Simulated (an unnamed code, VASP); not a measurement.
## GaAs in two plane-wave programs

Aim: how closely do two programs agree when they are given the same cell, functional and k mesh? The cell is taken from a series of runs on this material, whose earlier steps may have relaxed, scaled, displaced or heated it; both programs get it as it stands.

Method: plane waves, with VASP 6.6.1 beside it; PBE, in the unnamed code.

## Step 1: The structure

It takes space group R3m (No. 160, trigonal). Conventional cell: a = 3.982 Å, b = 3.982 Å, c = 10.038 Å, α = 90.00°, β = 90.00°, γ = 120.00°. Nearest to Ga lie 4 As at 2.46 to 2.48 Å. Nearest to As lie 4 Ga at 2.46 to 2.48 Å. Farther neighbours are not listed.

Coordinates:

```xyz
2
Lattice="0.0548 2.8702 2.8702 2.8702 0.0548 2.8702 2.8702 2.8702 0.0548" Properties=species:S:1:pos:R:3 pbc="T T T"
Ga    5.7878    5.7878    5.7878
As    4.3538    4.3538    4.3538
```

## Step 2: VASP: zone-centre phonons, PBE

Second derivatives magnify differences that forces hide, and they need a tight electronic threshold.

Lines of VASP's logs that name or quote its potential files are left out.

Contents of INCAR:

```
SYSTEM = GaAs
PREC = Accurate
ENCUT = 500
EDIFF = 1E-08
NELM = 120
ISMEAR = 0
SIGMA = 0.01
LREAL = .FALSE.
ALGO = Normal
GGA = PE
NBANDS = 15
LORBIT = 11
LWAVE = .FALSE.
LCHARG = .FALSE.
ISIF = 2
IBRION = 8
LASPH = .TRUE.
GGA_COMPAT = .FALSE.
EFERMI = MIDGAP
KPAR = 2
```

Contents of POSCAR:

```
GaAs
1.0
    0.0547515034      2.8702397402      2.8702397402
    2.8702397402      0.0547515034      2.8702397402
    2.8702397402      2.8702397402      0.0547515034
Ga As
1 1
Direct
    0.9987225584      0.9987225584      0.9987225584
    0.7512774416      0.7512774416      0.7512774416
```

Contents of KPOINTS:

```
Automatic mesh
0
Gamma
12 12 12
0 0 0
```

Potentials, in the order of the species: Ga_d and As (PBE family, release 64).

The run is started by

```sh
$ mpirun -np 2 vasp_std
```

Numbers of over 12 decimals in the logs are rounded to 6 here.

Output:

```text
[banner, memory and clock lines left out]
running    2 mpi-ranks, on    1 nodes
 distrk:  each k-point on    1 cores,    2 groups
 distr:  one band on    1 cores,    1 groups

 POSCAR found type information on POSCAR GaAs
 POSCAR found :  2 types and       2 ions
 LDA part: xc-table for (Slater+PW92), standard interpolation
 POSCAR, INCAR and KPOINTS ok, starting setup
 FFT: planning ... GRIDC
 FFT: planning ... GRID_SOFT
 FFT: planning ... GRID
 WAVECAR not read
 entering main loop
       N       E                     dE             d eps       ncg     rms          rms(c)
DAV:   1     0.818734947855E+02    0.81873E+02   -0.87957E+03  5741   0.160E+03
DAV:   2    -0.199988750917E+01   -0.83873E+02   -0.80444E+02  6510   0.312E+02
DAV:   3    -0.831549858431E+01   -0.63156E+01   -0.62935E+01  6867   0.685E+01
DAV:   4    -0.841229400132E+01   -0.96795E-01   -0.96775E-01  6797   0.952E+00
DAV:   5    -0.841376271635E+01   -0.14687E-02   -0.14687E-02  7302   0.103E+00    0.285E+00
DAV:   6    -0.827421159627E+01    0.13955E+00   -0.22372E-01  8781   0.828E+00    0.172E+00
DAV:   7    -0.825529610632E+01    0.18915E-01   -0.64094E-02  7132   0.188E+00    0.558E-01
DAV:   8    -0.825612826108E+01   -0.83215E-03   -0.10272E-02  7063   0.120E+00    0.104E-01
DAV:   9    -0.825652957994E+01   -0.40132E-03   -0.97929E-04  6888   0.387E-01    0.524E-02
DAV:  10    -0.825659265330E+01   -0.63073E-04   -0.72068E-05  7495   0.883E-02    0.282E-02
DAV:  11    -0.825664367088E+01   -0.51018E-04   -0.72839E-05  6440   0.666E-02    0.311E-03
DAV:  12    -0.825664407469E+01   -0.40381E-06   -0.14263E-06  7259   0.172E-02    0.138E-03
DAV:  13    -0.825664434657E+01   -0.27188E-06   -0.50110E-07  6839   0.480E-03    0.598E-04
DAV:  14    -0.825664433718E+01    0.93883E-08   -0.11085E-08  5808   0.989E-04
   1 F= -.82566443E+01 E0= -.82566443E+01  d E =-.596889-103
 Linear response reoptimize wavefunctions to high precision
DAV:   1    -0.825664438294E+01   -0.45753E-07   -0.41146E-09  6678   0.666E-04
DAV:   2    -0.825664438297E+01   -0.39108E-10   -0.14199E-10  4767   0.955E-05
 Linear response DOF=           2
 Linear response progress:
  Degree of freedom:   1/  2
       N       E                     dE             d eps       ncg     rms          rms(c)
RMM:   1    -0.164471512158E+00   -0.16447E+00    0.76427E-02 18108   0.803E+00
RMM:   2    -0.163088549760E+00    0.13830E-02   -0.23992E-02 27566   0.136E+00    0.419E-02
RMM:   3    -0.163447132828E+00   -0.35858E-03   -0.35581E-03 28858   0.412E-01    0.269E-02
RMM:   4    -0.163290224930E+00    0.15691E-03   -0.17948E-03 30426   0.184E-01    0.920E-03
RMM:   5    -0.163266337645E+00    0.23887E-04   -0.30001E-05 30124   0.459E-02    0.413E-03
RMM:   6    -0.163280074893E+00   -0.13737E-04    0.72166E-06 28889   0.179E-02    0.558E-04
RMM:   7    -0.163278600790E+00    0.14741E-05    0.74614E-06 29948   0.740E-03    0.335E-04
RMM:   8    -0.163282168148E+00   -0.35674E-05    0.47136E-06 28800   0.315E-03    0.822E-05
RMM:   9    -0.163283247051E+00   -0.10789E-05    0.29750E-06 29903   0.137E-03    0.276E-05
RMM:  10    -0.163283657792E+00   -0.41074E-06    0.17779E-06 30165   0.631E-04    0.137E-05
RMM:  11    -0.163283880361E+00   -0.22257E-06    0.11965E-06 27930   0.294E-04    0.642E-06
RMM:  12    -0.163283833904E+00    0.46456E-07    0.61416E-07 30044   0.143E-04    0.429E-06
RMM:  13    -0.163283939766E+00   -0.10586E-06    0.35541E-07 29685   0.710E-05    0.943E-07
RMM:  14    -0.163283953175E+00   -0.13409E-07    0.20993E-07 29767   0.377E-05    0.840E-07
RMM:  15    -0.163283969232E+00   -0.16057E-07    0.11210E-07 27802   0.213E-05    0.303E-07
RMM:  16    -0.163283977390E+00   -0.81574E-08    0.68718E-08 22056   0.137E-05    0.164E-07
 first order change of Fermi-energy  -0.90577E+00
 force on displaced ion       1 direction 1 :  -9.133   0.173   0.173
 Linear response progress:
  Degree of freedom:   2/  2
       N       E                     dE             d eps       ncg     rms          rms(c)
RMM:   1    -0.442224384275E-01   -0.44222E-01    0.63543E-02 31912   0.147E+00
RMM:   2    -0.434967395179E-01    0.72570E-03   -0.39765E-03 25601   0.378E-01    0.799E-02
RMM:   3    -0.435185760702E-01   -0.21837E-04   -0.30431E-04 28918   0.119E-01    0.454E-02
RMM:   4    -0.437881062184E-01   -0.26953E-03   -0.38896E-05 28917   0.542E-02    0.446E-03
RMM:   5    -0.438021446235E-01   -0.14038E-04   -0.23908E-06 29529   0.151E-02    0.236E-03
RMM:   6    -0.437902114509E-01    0.11933E-04   -0.11278E-06 28210   0.537E-03    0.607E-04
RMM:   7    -0.437891965115E-01    0.10149E-05   -0.64025E-08 28848   0.200E-03    0.185E-04
RMM:   8    -0.437887532834E-01    0.44323E-06   -0.28592E-08 27599   0.840E-04    0.478E-05
RMM:   9    -0.437886480096E-01    0.10527E-06   -0.33996E-09 29092   0.320E-04    0.190E-05
RMM:  10    -0.437885617830E-01    0.86227E-07    0.30267E-10 28369   0.122E-04    0.464E-06
RMM:  11    -0.437885857388E-01   -0.23956E-07    0.38968E-09 29175   0.474E-05    0.140E-06
RMM:  12    -0.437885813989E-01    0.43399E-08    0.25514E-09 28607   0.209E-05    0.623E-07
 first order change of Fermi-energy   0.90628E+00
 force on displaced ion       2 direction 1 :  -9.148   0.175   0.175
 Linear response finished
```

OUTCAR, selected parts (step 2):

```text
ion  position               nearest neighbor table
   1  0.999  0.999  0.999-   2 2.46   2 2.46   2 2.46   2 2.48
   2  0.751  0.751  0.751-   1 2.46   1 2.46   1 2.46   1 2.48

  LATTYP: Found a trigonal (rhomboedric) cell.
 ALAT       =     4.0595012082
 COS(alpha) =     0.5189811625

 Subroutine GETGRP returns: Found  6 space group operations
 (whereof  6 operations were pure point group operations)

The static configuration has the point symmetry C_3v.

 Found    189 irreducible k-points:

   k-points           NKPTS =    189   k-points in BZ     NKDIM =    189   number of bands    NBANDS=     15

   dimension x,y,z NGX =    30 NGY =   30 NGZ =   30
   dimension x,y,z NGXF=    60 NGYF=   60 NGZF=   60

   ENCUT  =  500.0 eV  36.75 Ry    6.06 a.u.   7.40  7.40  7.40*2*pi/ulx,y,z

   NELECT =      18.0000    total number of electrons

 k-points in reciprocal lattice and weights: Automatic mesh
   0.00000000  0.00000000  0.00000000       0.001
   0.08333333  0.00000000  0.00000000       0.003
   0.16666667  0.00000000 -0.00000000       0.003
   0.25000000 -0.00000000 -0.00000000       0.003
   0.33333333  0.00000000  0.00000000       0.003
   0.41666667  0.00000000  0.00000000       0.003
   0.50000000 -0.00000000 -0.00000000       0.002
   0.08333333  0.08333333 -0.00000000       0.003
   0.16666667  0.08333333 -0.00000000       0.007
[...]
-0.41666667  0.50000000  0.41666667       0.003
   0.50000000  0.50000000  0.50000000       0.001

 average (electrostatic) potential at core
       1 -66.5247       2 -50.4690

  Total        0.6493896      0.6493896      0.6493896     -0.3019640     -0.3019640     -0.3019640
  in kB       22.6484121     22.6484121     22.6484121    -10.5314345    -10.5314345    -10.5314345
  external PRESSURE =      22.6484121 kB  Pullay stress =       0.0000000 kB

  energy-cutoff  :      500.00
  volume of cell :       45.94
      direct lattice vectors                 reciprocal lattice vectors
     0.054751503  2.870239740  2.870239740    -0.179266898  0.175911287  0.175911287
     2.870239740  0.054751503  2.870239740     0.175911287 -0.179266898  0.175911287
     2.870239740  2.870239740  0.054751503     0.175911287  0.175911287 -0.179266898

 POSITION                                       TOTAL-FORCE (eV/Angst)
 -----------------------------------------------------------------------------------
      5.78783      5.78783      5.78783        -0.000569     -0.000569     -0.000569
      4.35383      4.35383      4.35383         0.000569      0.000569      0.000569
 -----------------------------------------------------------------------------------
    total drift:                                0.000096      0.000096      0.000096

 Eigenvectors and eigenvalues of the dynamical matrix
 ----------------------------------------------------

   1 f  =    7.939296 THz    49.884069 2PiTHz  264.826413 cm-1    32.834276 meV
             X         Y         Z           dx          dy          dz
      5.787828  5.787828  5.787828    -0.388067    0.575868   -0.187801
      4.353826  4.353826  4.353826     0.374722   -0.556065    0.181343

   2 f  =    7.939296 THz    49.884069 2PiTHz  264.826413 cm-1    32.834276 meV
             X         Y         Z           dx          dy          dz
      5.787828  5.787828  5.787828    -0.440905   -0.115623    0.556528
      4.353826  4.353826  4.353826     0.425743    0.111648   -0.537391

   3 f  =    7.713743 THz    48.466875 2PiTHz  257.302763 cm-1    31.901462 meV
             X         Y         Z           dx          dy          dz
      5.787828  5.787828  5.787828     0.415406    0.415406    0.415406
      4.353826  4.353826  4.353826    -0.400963   -0.400963   -0.400963

   4 f/i=    0.002209 THz     0.013878 2PiTHz    0.073675 cm-1     0.009134 meV
             X         Y         Z           dx          dy          dz
      5.787828  5.787828  5.787828     0.400963    0.400963    0.400963
      4.353826  4.353826  4.353826     0.415406    0.415406    0.415406

   5 f/i=    0.003833 THz     0.024085 2PiTHz    0.127865 cm-1     0.015853 meV
             X         Y         Z           dx          dy          dz
      5.787828  5.787828  5.787828     0.391328    0.159866   -0.551195
      4.353826  4.353826  4.353826     0.405264    0.165560   -0.570824

   6 f/i=    0.003833 THz     0.024085 2PiTHz    0.127865 cm-1     0.015853 meV
             X         Y         Z           dx          dy          dz
      5.787828  5.787828  5.787828     0.410531   -0.544166    0.133635
      4.353826  4.353826  4.353826     0.425151   -0.563545    0.138394

 ELASTIC MODULI CONTR FROM IONIC RELAXATION (kBar)
 Direction    XX          YY          ZZ          XY          YZ          ZX
 --------------------------------------------------------------------------------
 XX          -2.1880     -1.9869     -1.9869      7.7349     14.4569      8.1616
 YY          -1.9869     -2.1880     -1.9869      8.1616      7.7349     14.4569
 ZZ          -1.9869     -1.9869     -2.1880     14.4569      8.1616      7.7349
 XY           7.7349      8.1616     14.4569   -190.7539     20.6163     20.6163
 YZ          14.4569      7.7349      8.1616     20.6163   -190.7539     20.6163
 ZX           8.1616     14.4569      7.7349     20.6163     20.6163   -190.7539
 --------------------------------------------------------------------------------
```

Energies printed during the response cycles are not total energies of the cell.

## Step 3: unnamed code: zone-centre phonons, PBE

The unnamed code runs on its PAW soft_1 files.

The same cell, functional and mesh now go to the unnamed code, which takes its cutoff from its data sets.

Contents of input.yaml:

```yaml
crystal:
  lattice:
    - [0.0547515034, 2.8702397402, 2.8702397402]
    - [2.8702397402, 0.0547515034, 2.8702397402]
    - [2.8702397402, 2.8702397402, 0.0547515034]
  atoms:
    - { symbol: Ga, position: [-0.0012774416, -0.0012774416, -0.0012774416] }
    - { symbol: As, position: [0.7512774416, 0.7512774416, 0.7512774416] }
kpoints:
  mp_grid: { grid: [12, 12, 12] }
hamiltonian:
  xc: pbe
  pseudopotentials: { kind: paw, paw: { folder: soft_1 } }
scf:
  occupations: { method: fixed }
output:
  eigenvalues: true
phonons:
  method: dfpt
```

The run is started by

```sh
$ dft run input.yaml --threads 4 --pin off --max-ram 10240MiB --backend cpu --events-out ev --progress --plain --runs-dir out
```

Output:

```text
Engine: dft, aarch64-unknown-linux-gnu
Pseudopotentials: kind: paw
Pseudopotential: Ga, paw, valence charge 13, recommended cutoff 420 eV (normal), soft_1/Ga.paw
Pseudopotential: As, paw, valence charge 15, recommended cutoff 420 eV (normal), soft_1/As.paw
Functional definition: PBE
  parameter kappa = 0.804
  parameter beta = 0.066725
  exchange = pbe_x(kappa = kappa, mu = beta*pi^2/3)
  correlation = pbe_c(beta = beta)
Crystal: 2 atoms, lattice volume = 45.939 Å³
Basis set: ecut = 420 eV, 905 PW (Γ), exchange–correlation on 60×60×60 points (8 copies of the dense FFT grid, shifted against one another)
Bands: 18, of which v1, the nominal top of the filled ones, is band 14 counted from 1 (13 counted from 0)
Symmetry: 6 space group operations
k-points: 476 of 1728 (irreducible under 2 space group operations, time reversal used)
Non-local potential: Ga, projectors of the file, l = 0: 2, l = 1: 2, l = 2: 3, l = 3: 1
Non-local potential: As, projectors of the file, l = 0: 2, l = 1: 2, l = 2: 3, l = 3: 1
PAW form: soft (Blöchl's): semilocal exchange-correlation on the pseudo side does not see the compensation charge
PAW one-centre angular grid: Ga, 590 points (default); XC on 64 Gauss nodes
PAW one-centre angular grid: As, 590 points (default); XC on 64 Gauss nodes
Initial density: superposition of atomic densities (chi_scale 0.1, normalization cell, long waves kept (reshape's long-wave potential 0.00 eV rms))
Initial wavefunctions: pseudopotential atomic-orbital guess
Functional: x = pbe(κ = 0.804, μ = 0.219515), c = pbe(β = 0.066725)
SCF iter   1: F=—  HF=-8639.939923 eV  |F-HF|=—  |Δ(HF+E_count)|=         —  Δρ=4.33e-2  dr2=4.79e-1  ethr=3.10e-3  ⟨swp⟩=4.6  Hψ=36301  notcnv=0  defer=847
preconditioner: auto → none  [insulator: Δε(μ)=0.317 eV  Ē_g=15.649 eV  n_scr=14 (ndim 8)  ℏωp=23.2 eV  f_vac=0.002  ε∞_Penn≈3.2]
SCF iter   2: F=—  HF=-8639.868380 eV  |F-HF|=—  |Δ(HF+E_count)|=   7.15e-2  Δρ=1.84e-2  dr2=8.66e-2  ethr=1.71e-3  ⟨swp⟩=2.0  Hψ=13404  notcnv=0  defer=876
SCF iter   3: F=—  HF=-8639.863332 eV  |F-HF|=—  |Δ(HF+E_count)|=   5.05e-3  Δρ=6.16e-3  dr2=1.05e-2  ethr=3.09e-4  ⟨swp⟩=2.0  Hψ=13883  notcnv=0  defer=885
SCF iter   4: F=—  HF=-8639.854970 eV  |F-HF|=—  |Δ(HF+E_count)|=   8.36e-3  Δρ=9.16e-4  dr2=1.31e-4  ethr=3.76e-5  ⟨swp⟩=2.4  Hψ=14043  notcnv=0  defer=946
SCF iter   5: F=—  HF=-8639.855065 eV  |F-HF|=—  |Δ(HF+E_count)|=   9.50e-5  Δρ=2.35e-4  dr2=1.70e-5  ethr=4.70e-7  ⟨swp⟩=2.0  Hψ=16157  notcnv=0  defer=945
SCF iter   6: F=—  HF=-8639.855068 eV  |F-HF|=—  |Δ(HF+E_count)|=   2.92e-6  Δρ=6.78e-5  dr2=1.29e-6  ethr=6.07e-8  ⟨swp⟩=2.0  Hψ=15232  notcnv=0  defer=814
SCF iter   7: F=—  HF=-8639.855068 eV  |F-HF|=—  |Δ(HF+E_count)|=   5.82e-7  Δρ=1.03e-5  dr2=3.88e-8  ethr=4.61e-9  ⟨swp⟩=2.0  Hψ=15232  notcnv=0
SCF iter   8: F=—  HF=-8639.855068 eV  |F-HF|=—  |Δ(HF+E_count)|=   6.09e-8  Δρ=2.20e-6  dr2=1.71e-9  ethr=1.39e-10  ⟨swp⟩=2.0  Hψ=15232  notcnv=0
SCF iter   9: F=—  HF=-8639.855068 eV  |F-HF|=—  |Δ(HF+E_count)|=   2.01e-9  Δρ=5.23e-7  dr2=1.08e-10  ethr=6.10e-12  ⟨swp⟩=2.0  Hψ=15232  notcnv=0
SCF iter  10: F=-8639.855068 eV  HF=-8639.855068 eV  |F-HF|=0.00e0  |Δ(HF+E_count)|=  3.53e-10  Δρ=7.07e-8  dr2=3.48e-12  ethr=1.00e-12  ⟨swp⟩=7.9  Hψ=49847  notcnv=0
SCF 1 converged in 10 iterations: F = -8639.855068 eV  dr2 = 3.48e-12
  greatest PAW one-centre occupation: 0.999 electrons in one spin orbital (limit 2), on the As atom at site 1 (counted from 0), in its partial waves of l = 2
DFPT response loops at Γ: preconditioner auto → none (the input reference at scf.mixing.eps_inf says where Resta's filter doesn't serve); β = 0.50; Broyden in place of MSR1
SCF converged after 10 iterations
Free energy (F): -8639.855068 eV
Harris-Foulkes:  -8639.855068 eV  (|F-HF|=0.00e0)
Internal energy: -8639.855068 eV  (E = F + TS)
E sigma→0 (E₀):  -8639.855068 eV
Fermi energy:    7.780004 eV
--- Per-component energies (eV) ---
  E_band       = -324.539822
  E_kinetic    = 209.473822
  E_local      = -3682.207125  (includes V_loc(G=0)·N_el)
  E_nonlocal   = -486.351650
  E_hartree    = 2141.652378
  E_xc         = -133.779149
  E_vxc        = -129.790152  (∫ρ·V_xc dr)
  E_paw        = -4004.762819  (= ΣΔE_a)
  E_vpaw       = -518.969232  (= ΣTr[D̂ρ^β])
  E_aug_tail   = -0.000229  (compensation charges beyond the density's cutoff)
  E_ewald      = -2683.880296
  E_smearing   = -0.000000  (= −TS)
  E_closure    = 0.000000  (closes the sum)
  Σ components = -8639.855068   (vs F -8639.855068, Δ=0.00e0)
--- Band table (eV; the first three rows and the last of 476) ---
  k-point 0: bands = [... 10 lower, -4.9038, 7.5424, 7.7800, 7.7800, 8.0802, 11.2735, 11.5455, 11.5455]
  k-point 1: bands = [... 10 lower, -4.8224, 6.5118, 7.4716, 7.6635, 8.9296, 11.4708, 11.6622, 11.7105]
  k-point 2: bands = [... 10 lower, -4.5856, 5.0505, 7.2115, 7.3892, 9.2014, 11.8272, 12.0726, 12.4232]
  k-point 475: bands = [... 10 lower, -3.2997, 1.1142, 6.7288, 6.7288, 8.9367, 12.4792, 12.4792, 15.5815]
--- Phonons (Γ-DFPT): 2 representative perturbations + reference, on 476 of 1728 k-points (Σ response iterations 6) ---
  k mesh reduced under 2 symmetry operations, with k and −k counted as one. Each operation leaves every solved perturbation unchanged. A smaller set is not used because it would not reduce the number of displacements times k-points to solve
  ASR residual: 1.139e-5 → 0.000e0 eV/Å²; symmetrization residual: 2.009e-6 eV/Å²
  ASR residual per site (eV/Å²): 4.78e-6 1.14e-5
  Γ frequencies (cm⁻¹): 0.00 0.00 0.00 256.41 264.11 264.11
  non-analytic LO–TO correction: not included (Born effective charges unavailable; polar crystals: no LO–TO splitting at Γ)
```

The job ended after 37 s (4 threads of Arm Neoverse V1, shared host; peak memory 1.4 GiB).

The column dr2 measures how far the density is from self-consistency, as an energy; F and HF (Harris–Foulkes) agree once it is small.

## Step 4: Differences

Known differences besides the potentials themselves: fixed occupations in the unnamed code, narrow Gaussian smearing in VASP; the data sets hold 28 valence electrons in the unnamed code (on its PAW soft_1 files) and 18 in VASP; the cutoff is 420 eV in the unnamed code and 500 eV in VASP. Total energies have different zeros and are not compared.

Both answers:

| quantity | unnamed code | VASP | difference |
| --- | --- | --- | --- |
| optical mode 1 (cm⁻¹) | 256.4 | 257.3 | -0.35 % |
| optical mode 2 to 3 (cm⁻¹) | 264.1 | 264.8 | -0.27 % |

Modes are paired by rising frequency, not by their patterns, so a pair may set unlike modes beside each other; they are those without the splitting of longitudinal modes.

## Step 5: What came out

| Item | Value |
| --- | --- |
| r.m.s. difference of the optical zone-centre modes, each program's sorted by frequency (zone-centre phonons, PBE) | 0.78 cm⁻¹ |

What this shows: The r.m.s. difference of the optical zone-centre modes, each program's sorted by frequency is 0.78 cm⁻¹ (zone-centre phonons, PBE). The data sets hold unlike numbers of valence electrons (28 in the unnamed code and 18 in VASP), so part of the differences may come from the potentials. Such differences can come from data sets, numerical settings and the points named under the comparisons, not from the functional's error against experiment.

[Lines on the potential files, build, host, timing and source positions are cut from VASP's logs without a mark.]

[Logs are printed without paths, hosts, clocks, repeated set-up lines and the standing remarks that a program may print on its own settings, such as how far it seeks lower states.]

[Hosts, paths, dates, database ids (printed as entryN), source tags and the programs' standing remarks are cut or masked in the printed files.]

[VASP runs that did not converge can be left out without a line of their own.]
